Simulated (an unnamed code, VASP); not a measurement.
# Ga2O3 (partly crystallised Ga2O3): VASP beside the unnamed code

Wanted: the spread between two codes on one cell, functional and k mesh. Of the first pair: The structure shown is the start of the unnamed-code relaxation below; VASP solves that cell, so the two are compared at the walk's first step.

Program: the unnamed code. Level of theory: plane waves, with VASP 6.6.1 beside it; PBE. Results are calculated unless marked as measured.

## 1. Starting point

The cell holds 95 atoms: 38 Ga and 57 O. Its edges and angles: a = 9.848 Å, b = 9.848 Å, c = 9.848 Å, α = 90.0°, β = 90.0°, γ = 90.0°. As first built, before any earlier steps moved the atoms or strained the cell (in the runner's words): 95 atoms (38 Fe, 57 O) placed at random at 5.32 g/cm^3, melted at 5000 K for 10 ps at fixed volume with the Morse and Coulomb pair potential with partial charges (Pedone, Malavasi, Menziani, Cormack and Segre, J. Phys. Chem. B 110, 11780 (2006)). Quenched from 5000 K to 300 K at 50 K/ps and fixed volume, held 5 ps, then minimised at fixed cell. Then Fe was replaced by Ga and the cell scaled by 1.003 (the potential has no terms for the new elements, so the cell is a start for a DFT relaxation). The cell carries charge +1.

## 2. The unnamed code: relaxation, PBE

The unnamed code runs on its default PAW (the set named soft_2) files.

The two programs are compared at the cell with which this relaxation starts, whose forces are those of its first step.

The input, input.yaml:

```yaml
crystal:
  lattice:
    - [9.84786, 0.0, 0.0]
    - [0.0, 9.84786, 0.0]
    - [0.0, 0.0, 9.84786]
  atoms:
    - { symbol: Ga, position: [0.97086, 0.46243, 0.28609] }
    - { symbol: Ga, position: [0.61292, 0.67748, 0.72036] }
    - { symbol: Ga, position: [0.04947, 0.03026, 0.95782] }
    - { symbol: Ga, position: [0.25214, 0.23457, 0.76556] }
    - { symbol: Ga, position: [0.51102, 0.21163, 0.07552] }
    - { symbol: Ga, position: [0.71061, 0.3989, 0.92002] }
    - { symbol: Ga, position: [0.0343, 0.08867, 0.27299] }
    - { symbol: Ga, position: [0.84751, 0.21524, 0.0957] }
    - { symbol: Ga, position: [0.2955, 0.53245, 0.23408] }
    - { symbol: Ga, position: [0.14559, 0.54043, 0.59631] }
    - { symbol: Ga, position: [0.66543, 0.96841, 0.29281] }
    - { symbol: Ga, position: [0.37666, 0.97626, 0.58479] }
    - { symbol: Ga, position: [0.62689, 0.46836, 0.22136] }
    - { symbol: Ga, position: [0.89645, 0.86279, 0.15496] }
    - { symbol: Ga, position: [0.77738, 0.94047, 0.61757] }
    - { symbol: Ga, position: [0.21056, 0.28126, 0.10357] }
    - { symbol: Ga, position: [0.19615, 0.28584, 0.46018] }
    - { symbol: Ga, position: [0.38029, 0.9777, 0.95091] }
    - { symbol: Ga, position: [0.41197, 0.47253, 0.94843] }
    - { symbol: Ga, position: [0.08611, 0.04184, 0.59625] }
    - { symbol: Ga, position: [0.18222, 0.77515, 0.09856] }
    - { symbol: Ga, position: [0.06975, 0.50389, 0.89467] }
    - { symbol: Ga, position: [0.45449, 0.73095, 0.43998] }
    - { symbol: Ga, position: [0.07669, 0.78384, 0.40202] }
    - { symbol: Ga, position: [0.5057, 0.22919, 0.43236] }
    - { symbol: Ga, position: [0.88356, 0.60032, 0.66598] }
    - { symbol: Ga, position: [0.83701, 0.65758, 0.97904] }
    - { symbol: Ga, position: [0.92998, 0.25918, 0.73844] }
    - { symbol: Ga, position: [0.68791, 0.42043, 0.57255] }
    - { symbol: Ga, position: [0.34615, 0.73101, 0.75075] }
[... 59 atom lines left out ...]
    - { symbol: O, position: [0.24988, 0.38166, 0.64341] }
    - { symbol: O, position: [0.69754, 0.74663, 0.88322] }
    - { symbol: O, position: [0.4766, 0.60466, 0.27282] }
    - { symbol: O, position: [0.9203, 0.27262, 0.28559] }
    - { symbol: O, position: [0.32055, 0.12348, 0.0673] }
    - { symbol: O, position: [0.95588, 0.94384, 0.691] }
total_charge: 1
kpoints:
  mp_grid: { grid: [1, 1, 1] }
hamiltonian:
  xc: pbe
scf:
  occupations: { method: fermi_dirac, width: 0.01 }
  lower_state_search: "off"
output:
  forces: true
magnetization:
  spin_polarized: true
  initial_magnetization: 1
relax:
  f_tol: 0.05
  max_steps: 90
```

Started as:

```
$ dft run input.yaml --threads 4 --pin off --max-ram 8192MiB --backend cpu --events-out ev --progress --plain --runs-dir out
```

Numbers of over 12 decimals in the logs are rounded to 6 here.

The program printed:

```text
Engine: dft, x86_64-unknown-linux-gnu
Pseudopotentials: kind: paw
Pseudopotential: Ga, paw, valence charge 13, recommended cutoff 420 eV (normal), Ga.paw
Pseudopotential: O, paw, valence charge 6, recommended cutoff 420 eV (normal), O.paw
Functional definition: PBE
  parameter kappa = 0.804
  parameter beta = 0.066725
  exchange = pbe_x(kappa = kappa, mu = beta*pi^2/3)
  correlation = pbe_c(beta = beta)
Crystal: 95 atoms, lattice volume = 955.049 Å³
Basis set: ecut = 420 eV, 18805 PW (Γ), exchange–correlation on 144×144×144 points (8 copies of the dense FFT grid, shifted against one another)
Bands: 513, of which v1, the nominal top of the filled ones, is band 418 counted from 1 (417 counted from 0)
Symmetry: 1 space group operations
Space group: P1 (ITA 1), of the structure as read, at distance tolerance 9.8e-5 Å
Magnetic group: BNS 1.1 (UNI 1), of the structure as read, at distance tolerance 9.8e-5 Å
k-points: 1
Non-local potential: Ga, projectors of the file, l = 0: 2, l = 1: 2, l = 2: 3, l = 3: 1
Non-local potential: O, projectors of the file, l = 0: 2, l = 1: 2, l = 2: 1
PAW form: soft (Blöchl's): semilocal exchange-correlation on the pseudo side does not see the compensation charge
PAW one-centre angular grid: Ga, 590 points (default); XC on 64 Gauss nodes
PAW one-centre angular grid: O, 110 points (default); XC on 64 Gauss nodes
Initial density: superposition of atomic densities (chi_scale 0.1, normalization cell, long waves kept (reshape's long-wave potential 0.12 eV rms))
Starting moments: Σ|m| = 1 μB on 95 of 95 sites
Initial wavefunctions: pseudopotential atomic-orbital guess
Functional: x = pbe(κ = 0.804, μ = 0.219515), c = pbe(β = 0.066725)
SCF iter   1: F=—  HF=-176144.685796 eV  |F-HF|=—  |Δ(HF+E_count)|=         —  Δρ=5.93e-2 (↑5.77e-2 ↓5.93e-2)  dr2=6.60e1  dr2_m=1.97e-1  M=1.000 μB ∫|m|=1.055 μB  β_m=1.00  ethr=3.10e-3  ⟨swp⟩=5.0  Hψ=3245  notcnv=0  defer=142
preconditioner: auto → Resta (q_TF=auto, 2.668 Å⁻¹)  ε∞=4.5  [insulator: Δε(μ)=0.111 eV  Ē_g=18.676 eV  σ=0.010 eV  W_gap=0.99  n_scr=304 (ndim 8)  ℏωp=34.7 eV  f_vac=0.000  D(μ)=0.77/eV (n_scr^D=0)  ε∞_Penn≈4.5]
spin=Collinear: Resta preconditioning applied to the charge; magnetization (m = ρ↑ − ρ↓) channel mixes plain (no charge-response kernel on spin).
SCF iter   2: F=—  HF=-176130.509301 eV  |F-HF|=—  |Δ(HF+E_count)|=         —  Δρ=3.79e-2 (↑3.78e-2 ↓3.79e-2)  dr2=2.71e1  dr2_m=6.52e-2  M=0.893 μB ∫|m|=1.025 μB  β_m=0.30  ethr=3.10e-3  ⟨swp⟩=3.0  Hψ=2013  notcnv=0  defer=182
Mixer restart at iter 2: flushing history
SCF iter   3: F=—  HF=-176125.320555 eV  |F-HF|=—  |Δ(HF+E_count)|=    5.19e0  Δρ=2.61e-2 (↑2.61e-2 ↓2.60e-2)  dr2=1.30e1  dr2_m=8.61e-3  M=0.989 μB ∫|m|=1.111 μB  β_m=0.30  ethr=3.10e-3  ⟨swp⟩=2.0  Hψ=852  notcnv=0  defer=182
SCF iter   4: F=—  HF=-176120.705773 eV  |F-HF|=—  |Δ(HF+E_count)|=    4.61e0  Δρ=1.09e-2 (↑6.56e-3 ↓1.09e-2)  dr2=2.30e0  dr2_m=1.47e-1  M=0.760 μB ∫|m|=0.930 μB  β_m=0.30  ethr=1.56e-3  ⟨swp⟩=4.0  Hψ=1692  notcnv=0  defer=182
SCF iter   5: F=—  HF=-176120.571615 eV  |F-HF|=—  |Δ(HF+E_count)|=   1.34e-1  Δρ=6.52e-3 (↑4.55e-3 ↓6.52e-3)  dr2=8.17e-1  dr2_m=4.25e-2  M=0.984 μB ∫|m|=1.114 μB  β_m=0.30  ethr=2.75e-4  ⟨swp⟩=2.0  Hψ=1188  notcnv=0  defer=182
SCF iter   6: F=—  HF=-176120.556909 eV  |F-HF|=—  |Δ(HF+E_count)|=   1.47e-2  Δρ=3.47e-3 (↑2.94e-3 ↓3.47e-3)  dr2=2.53e-1  dr2_m=7.82e-3  M=0.971 μB ∫|m|=1.099 μB  β_m=0.30  ethr=9.78e-5  ⟨swp⟩=3.0  Hψ=1322  notcnv=0  defer=182
SCF iter   7: F=—  HF=-176120.661899 eV  |F-HF|=—  |Δ(HF+E_count)|=   1.05e-1  Δρ=2.16e-3 (↑1.95e-3 ↓2.16e-3)  dr2=1.08e-1  dr2_m=3.00e-3  M=0.996 μB ∫|m|=1.125 μB  β_m=0.30  ethr=3.03e-5  ⟨swp⟩=2.5  Hψ=1566  notcnv=0  defer=182
Mixer restart at iter 7: flushing history
spin-set hold released at iteration 7 (site moments contracting): the magnetisation degrees of freedom join the quasi-Newton model from the next iteration; the mixer history was flushed
SCF iter   8: F=—  HF=-176120.679717 eV  |F-HF|=—  |Δ(HF+E_count)|=   1.78e-2  Δρ=2.43e-3 (↑1.45e-3 ↓2.43e-3)  dr2=8.78e-2  dr2_m=1.05e-2  M=0.990 μB ∫|m|=1.124 μB  β_m=0.39  ethr=1.30e-5  ⟨swp⟩=3.0  Hψ=1010  notcnv=0  defer=182
SCF iter   9: F=—  HF=-176120.697306 eV  |F-HF|=—  |Δ(HF+E_count)|=   1.76e-2  Δρ=2.26e-3 (↑1.16e-3 ↓2.26e-3)  dr2=1.03e-1  dr2_m=6.56e-3  M=0.998 μB ∫|m|=1.136 μB  β_m=0.33  ethr=1.05e-5  ⟨swp⟩=3.0  Hψ=1096  notcnv=0  defer=182
SCF iter  10: F=—  HF=-176120.706730 eV  |F-HF|=—  |Δ(HF+E_count)|=   9.42e-3  Δρ=7.90e-4 (↑5.01e-4 ↓7.90e-4)  dr2=1.35e-2  dr2_m=6.20e-4  M=0.997 μB ∫|m|=1.141 μB  β_m=0.34  ethr=1.05e-5  ⟨swp⟩=3.0  Hψ=948  notcnv=0  defer=182
SCF iter  11: F=—  HF=-176120.709708 eV  |F-HF|=—  |Δ(HF+E_count)|=   2.98e-3  Δρ=2.55e-4 (↑1.98e-4 ↓2.55e-4)  dr2=1.78e-3  dr2_m=5.04e-5  M=0.998 μB ∫|m|=1.144 μB  β_m=0.44  ethr=1.61e-6  ⟨swp⟩=2.0  Hψ=1051  notcnv=0  defer=182
[...]
atom  81  O     -0.01316880     0.00694797     0.01391081
  atom  82  O     -0.00639479    -0.00602171     0.00569766
  atom  83  O     -0.00821321    -0.01400685    -0.00715407
  atom  84  O     -0.01331642     0.00681729     0.01857020
  atom  85  O      0.00150991    -0.00743530     0.01018070
  atom  86  O      0.01738297     0.00491213     0.00938141
  atom  87  O     -0.00784374    -0.00335461     0.00174014
  atom  88  O      0.00561113    -0.00633588     0.00236340
  atom  89  O      0.00837753     0.00480124     0.00495045
  atom  90  O      0.00102686     0.00574711    -0.00392631
  atom  91  O      0.00830575    -0.01035934    -0.02194072
  atom  92  O     -0.01369987    -0.01393589     0.02099460
  atom  93  O      0.00775421     0.00374910     0.00238072
  atom  94  O     -0.02125271     0.00666888     0.00702132
  atom  95  O     -0.01321536    -0.00877520     0.00660351
  max |Σ_I F_I| component: 3.69e-5 eV/Å
--- Relaxed structure (7 steps of the walk, 5 accepted, 0 SCFs on fresh bases) ---
  F+E_penalty+E_count = -176120.84168767 eV   max|allowed force component| = 4.599e-2 eV/Å
  atoms:
    - { symbol: Ga, position: [0.972908, 0.462218, 0.282470] }
    - { symbol: Ga, position: [0.609344, 0.677234, 0.717811] }
    - { symbol: Ga, position: [0.052313, 0.030512, 0.957716] }
    - { symbol: Ga, position: [0.252943, 0.233337, 0.765127] }
    - { symbol: Ga, position: [0.512964, 0.209671, 0.073939] }
    - { symbol: Ga, position: [0.711214, 0.396853, 0.918346] }
    - { symbol: Ga, position: [0.036397, 0.088337, 0.273154] }
    - { symbol: Ga, position: [0.849294, 0.214893, 0.095107] }
    - { symbol: Ga, position: [0.297950, 0.527919, 0.238215] }
    - { symbol: Ga, position: [0.140032, 0.539013, 0.597939] }
    - { symbol: Ga, position: [0.667427, 0.973120, 0.293978] }
    - { symbol: Ga, position: [0.376235, 0.978157, 0.585810] }
    - { symbol: Ga, position: [0.630484, 0.465894, 0.220847] }
    - { symbol: Ga, position: [0.900816, 0.861977, 0.155893] }
    - { symbol: Ga, position: [0.778002, 0.941739, 0.616300] }
    - { symbol: Ga, position: [0.213109, 0.279564, 0.103402] }
    - { symbol: Ga, position: [0.193889, 0.286661, 0.460280] }
    - { symbol: Ga, position: [0.381590, 0.975941, 0.949749] }
    - { symbol: Ga, position: [0.411996, 0.471618, 0.948476] }
    - { symbol: Ga, position: [0.086381, 0.041726, 0.596939] }
    - { symbol: Ga, position: [0.183886, 0.771805, 0.100098] }
    - { symbol: Ga, position: [0.069513, 0.500673, 0.898540] }
    - { symbol: Ga, position: [0.454015, 0.731589, 0.439395] }
    - { symbol: Ga, position: [0.079441, 0.783500, 0.404292] }
[...]
- { symbol: Ga, position: [0.829257, 0.215791, 0.448971] }
    - { symbol: Ga, position: [0.564846, 0.168680, 0.730166] }
    - { symbol: Ga, position: [0.765351, 0.678760, 0.406734] }
    - { symbol: Ga, position: [0.410320, 0.474359, 0.587160] }
    - { symbol: Ga, position: [0.702073, 0.938544, 0.930289] }
    - { symbol: Ga, position: [0.072193, 0.804072, 0.761411] }
    - { symbol: Ga, position: [0.501013, 0.723869, 0.088849] }
    - { symbol: Ga, position: [0.339756, 0.016083, 0.255278] }
    - { symbol: O, position: [0.037480, 0.699417, 0.573633] }
    - { symbol: O, position: [0.679403, 0.016553, 0.757492] }
    - { symbol: O, position: [0.484339, 0.810209, 0.635694] }
    - { symbol: O, position: [0.252801, 0.135939, 0.575232] }
    - { symbol: O, position: [0.400673, 0.368712, 0.126101] }
    - { symbol: O, position: [0.522430, 0.326564, 0.621540] }
    - { symbol: O, position: [0.447890, 0.562773, 0.777027] }
    - { symbol: O, position: [0.352320, 0.899866, 0.408325] }
    - { symbol: O, position: [0.535864, 0.307209, 0.891388] }
    - { symbol: O, position: [0.837673, 0.519900, 0.500688] }
    - { symbol: O, position: [0.210186, 0.174398, 0.293626] }
    - { symbol: O, position: [0.074083, 0.971309, 0.423082] }
    - { symbol: O, position: [0.799777, 0.553037, 0.247591] }
    - { symbol: O, position: [0.940576, 0.683386, 0.827084] }
    - { symbol: O, position: [0.040980, 0.182827, 0.073988] }
    - { symbol: O, position: [0.130586, 0.443803, 0.165670] }
    - { symbol: O, position: [0.597169, 0.547633, 0.035100] }
    - { symbol: O, position: [0.180497, 0.629674, 0.793577] }
    - { symbol: O, position: [0.386577, 0.096565, 0.792274] }
    - { symbol: O, position: [0.442994, 0.802844, 0.899590] }
    - { symbol: O, position: [0.721015, 0.508956, 0.753110] }
    - { symbol: O, position: [0.367053, 0.370316, 0.403828] }
    - { symbol: O, position: [0.517953, 0.106207, 0.269529] }
    - { symbol: O, position: [0.082976, 0.148256, 0.798662] }
[...]
- { symbol: O, position: [0.769418, 0.255381, 0.632043] }
    - { symbol: O, position: [0.681280, 0.306571, 0.114320] }
    - { symbol: O, position: [0.247195, 0.381888, 0.643389] }
    - { symbol: O, position: [0.696554, 0.750494, 0.880376] }
    - { symbol: O, position: [0.479318, 0.606241, 0.271737] }
    - { symbol: O, position: [0.920633, 0.271540, 0.285571] }
    - { symbol: O, position: [0.322849, 0.121632, 0.066715] }
    - { symbol: O, position: [0.954781, 0.945486, 0.691277] }
```

Run time: 1.7 min. Hardware: 4 threads of Intel Xeon Gold 6455B (Sapphire Rapids), shared host; peak memory 2.7 GiB.

The column dr2 measures how far the density is from self-consistency, as an energy; F and HF (Harris–Foulkes) agree once it is small.

## 3. VASP: single point, PBE, start cell, pair 1

The same cell, functional, mesh and smearing now go to VASP, with its own data sets.

Lines of VASP's logs that name or quote its potential files are left out.

The input, INCAR:

```
SYSTEM = Ga2O3
PREC = Accurate
ENCUT = 520
EDIFF = 1E-06
NELM = 200
ISMEAR = -1
SIGMA = 0.01
LREAL = Auto
ALGO = Normal
GGA = PE
NELECT = 835
NBANDS = 488
ISPIN = 2
MAGMOM = 0 -0 0 -0 0 -0 0 0 0 0 -0 0 0 -0 -0 -0 -0 0 -0 0 -0 -0 -0 -0 -0 0 -0 -0 -0 -0 0 -0 -0 -0 -0 -0 -0 0 0 -0 0.04 0 0 0 0 0.01 0 0 -0 0 -0 0.06 0 0 0.01 0.02 0 0.18 0 0 -0 0 -0 0.02 -0 0 0 0.01 0.1 0.02 0 0 0.01 0.01 -0 0 0 0.02 0 0.13 0.03 0 0 0.01 0 0.01 0 0 0 0 0.21 0 0 0 0
LORBIT = 11
LWAVE = .FALSE.
LCHARG = .FALSE.
ISIF = 2
LASPH = .TRUE.
GGA_COMPAT = .FALSE.
NCORE = 2
```

The input, POSCAR:

```
Ga2O3
1.0
    9.8478600000      0.0000000000      0.0000000000
    0.0000000000      9.8478600000      0.0000000000
    0.0000000000      0.0000000000      9.8478600000
Ga O
38 57
Direct
    0.9708606743      0.4624253391      0.2860926130
    0.6129250416      0.6774771372      0.7203595502
    0.0494726773      0.0302603814      0.9578223086
    0.2521359971      0.2345687286      0.7655571870
    0.5110247302      0.2116297348      0.0755189452
    0.7106112394      0.3988988471      0.9200171408
    0.0343018686      0.0886690103      0.2729933204
    0.8475140792      0.2152447334      0.0956959177
    0.2954956711      0.5324507050      0.2340813131
    0.1455950836      0.5404321345      0.5963122953
    0.6654339115      0.9684134421      0.2928148857
    0.3766605130      0.9762628632      0.5847869486
    0.6268874659      0.4683555615      0.2213577366
    0.8964485685      0.8627864328      0.1549575238
    0.7773770139      0.9404682845      0.6175656437
    0.2105635133      0.2812590756      0.1035656478
    0.1961542914      0.2858387508      0.4601811967
    0.3802856661      0.9777048008      0.9509071006
    0.4119676762      0.4725290571      0.9484294050
    0.0861100787      0.0418365005      0.5962513683
    0.1822223305      0.7751531805      0.0985594840
    0.0697511947      0.5038861235      0.8946715327
    0.4544946821      0.7309506837      0.4399839153
    0.0766867116      0.7838352698      0.4020162756
    0.5057037773      0.2291868487      0.4323578930
    0.8835625202      0.6003233190      0.6659822540
    0.8370143361      0.6575844904      0.9790350391
    0.9299786959      0.2591832134      0.7384446976
    0.6879057988      0.4204263667      0.5725507877
    0.3461462693      0.7310116106      0.7507519400
[... 59 atom lines left out ...]
    0.2498817002      0.3816565223      0.6434088218
    0.6975424102      0.7466292169      0.8832172675
    0.4766010077      0.6046592864      0.2728206940
    0.9203014665      0.2726176042      0.2855848885
    0.3205467990      0.1234786035      0.0673039625
    0.9558828009      0.9438395753      0.6910029184
```

The input, KPOINTS:

```
Automatic mesh
0
Gamma
1 1 1
0 0 0
```

PAW data sets: Ga_d and O (PBE family, release 64).

Started as:

```
$ mpirun -np 8 vasp_gam
```

The program printed:

```text
[banner, memory and clock lines left out]
running    8 mpi-ranks, on    1 nodes
[...]
LDA part: xc-table for (Slater+PW92), standard interpolation
 POSCAR, INCAR and KPOINTS ok, starting setup
[...]
entering main loop
       N       E                     dE             d eps       ncg     rms          rms(c)
DAV:   1     0.245771599903E+05    0.24577E+05   -0.28365E+05  1976   0.371E+03
DAV:   2     0.574960180918E+04   -0.18828E+05   -0.17869E+05  1952   0.107E+03
DAV:   3     0.240460411044E+03   -0.55091E+04   -0.52123E+04  2432   0.395E+02
DAV:   4    -0.553342926262E+03   -0.79380E+03   -0.76798E+03  2232   0.157E+02
DAV:   5    -0.636595040070E+03   -0.83252E+02   -0.82302E+02  2992   0.528E+01BRMIX: very serious problems
 the old and the new charge density differ
 old charge density:   836.00000 new  835.00001
    0.533E+01
DAV:   6    -0.550114565142E+03    0.86480E+02   -0.33528E+02  3584   0.676E+01    0.156E+01
DAV:   7    -0.552335209388E+03   -0.22206E+01   -0.42530E+01  2232   0.147E+01    0.110E+01
DAV:   8    -0.552027860901E+03    0.30735E+00   -0.70903E+00  2608   0.151E+01    0.711E+00
DAV:   9    -0.552080686854E+03   -0.52826E-01   -0.50448E+00  2608   0.925E+00    0.689E+00
[...]
DAV:  23    -0.551915353347E+03   -0.20635E-07   -0.15028E-05  2784   0.382E-02    0.118E-02
DAV:  24    -0.551915354009E+03   -0.66213E-06   -0.18635E-05  2216   0.159E-02    0.463E-03
DAV:  25    -0.551915354012E+03   -0.34197E-08   -0.27827E-06  1528   0.723E-03
   1 F= -.55191535E+03 E0= -.55191396E+03  d E =-.278552E-02  mag=    -0.9979
```

OUTCAR, selected parts (step 3):

```text
  Total       36.2249681     32.9904707     37.1798432     14.5148675     30.5312631     -1.7103229
  in kB       60.7705261     55.3443762     62.3724119     24.3499493     51.2188422     -2.8692151
  external PRESSURE =      59.4957714 kB  Pullay stress =       0.0000000 kB

 POSITION                                       TOTAL-FORCE (eV/Angst)
 -----------------------------------------------------------------------------------
      9.56090      4.55390      2.81740         0.017430     -0.051033     -0.003471
      6.03600      6.67170      7.09400        -0.031475     -0.270983     -0.181732
      0.48720      0.29800      9.43250        -0.018973      0.285220     -0.014045
      2.48300      2.31000      7.53910        -0.076276      0.081318      0.069541
      5.03250      2.08410      0.74370        -0.033364      0.205012      0.135146
      6.99800      3.92830      9.06020         0.055729     -0.060067      0.003431
      0.33780      0.87320      2.68840         0.031174      0.184155      0.020664
[...]
3.11830      6.11320      0.51460         0.028942      0.183547     -0.121554
      0.06890      2.08950      5.29830         0.013350     -0.005264      0.003873
      8.69130      9.29560      9.56000        -0.127774     -0.151817     -0.013999
      0.82120      9.26280      1.58540         0.074354     -0.106185     -0.067571
      7.59740      2.48460      6.23300        -0.084647     -0.061098      0.008420
      6.69360      3.03630      1.14640        -0.057059     -0.004937     -0.005021
[...]
-----------------------------------------------------------------------------------
    total drift:                               -0.006113     -0.004303     -0.033394

  FREE ENERGIE OF THE ION-ELECTRON SYSTEM (eV)
  ---------------------------------------------------
  free  energy   TOTEN  =      -551.9153540124 eV

  energy  without entropy=     -551.9125684951  energy(sigma->0) =     -551.91396125

 magnetization (x)
# of ion       s       p       d       tot
------------------------------------------
    1        0.000   0.000  -0.000   0.000
    2        0.001   0.001  -0.000   0.002
    3        0.001   0.000  -0.001  -0.000
    4        0.000   0.000  -0.000   0.001
    5        0.000   0.001  -0.000   0.001
    6        0.000   0.000   0.000   0.000
    7        0.000   0.000  -0.000   0.000
    8        0.000   0.000  -0.000   0.000
    9        0.000   0.000  -0.001  -0.000
   10        0.001   0.001  -0.001   0.000
   11        0.001   0.001  -0.000   0.003
   12        0.001   0.001  -0.001   0.001
   13        0.000   0.000  -0.000   0.000
[...]
--------------------------------------------------
tot          0.012  -0.857  -0.015  -0.860

[... 3 further parts left out ...]
[key lines of the parts left out:]
E-fermi :   4.5531
```

The cell is charged against a uniform background.

The run ends at a pressure of 5.95 GPa, with forces up to 0.48 eV/Å.

(Continued in part 2 of 2.)

[Lines on the potential files, build, host, timing and source positions are cut from VASP's logs without a mark.]

[Logs are printed without paths, hosts, clocks, repeated set-up lines and the standing remarks that a program may print on its own settings, such as how far it seeks lower states.]

[Hosts, paths, dates, database ids (printed as entryN), source tags and the programs' standing remarks are cut or masked in the printed files.]

[VASP runs that did not converge can be left out without a line of their own.]
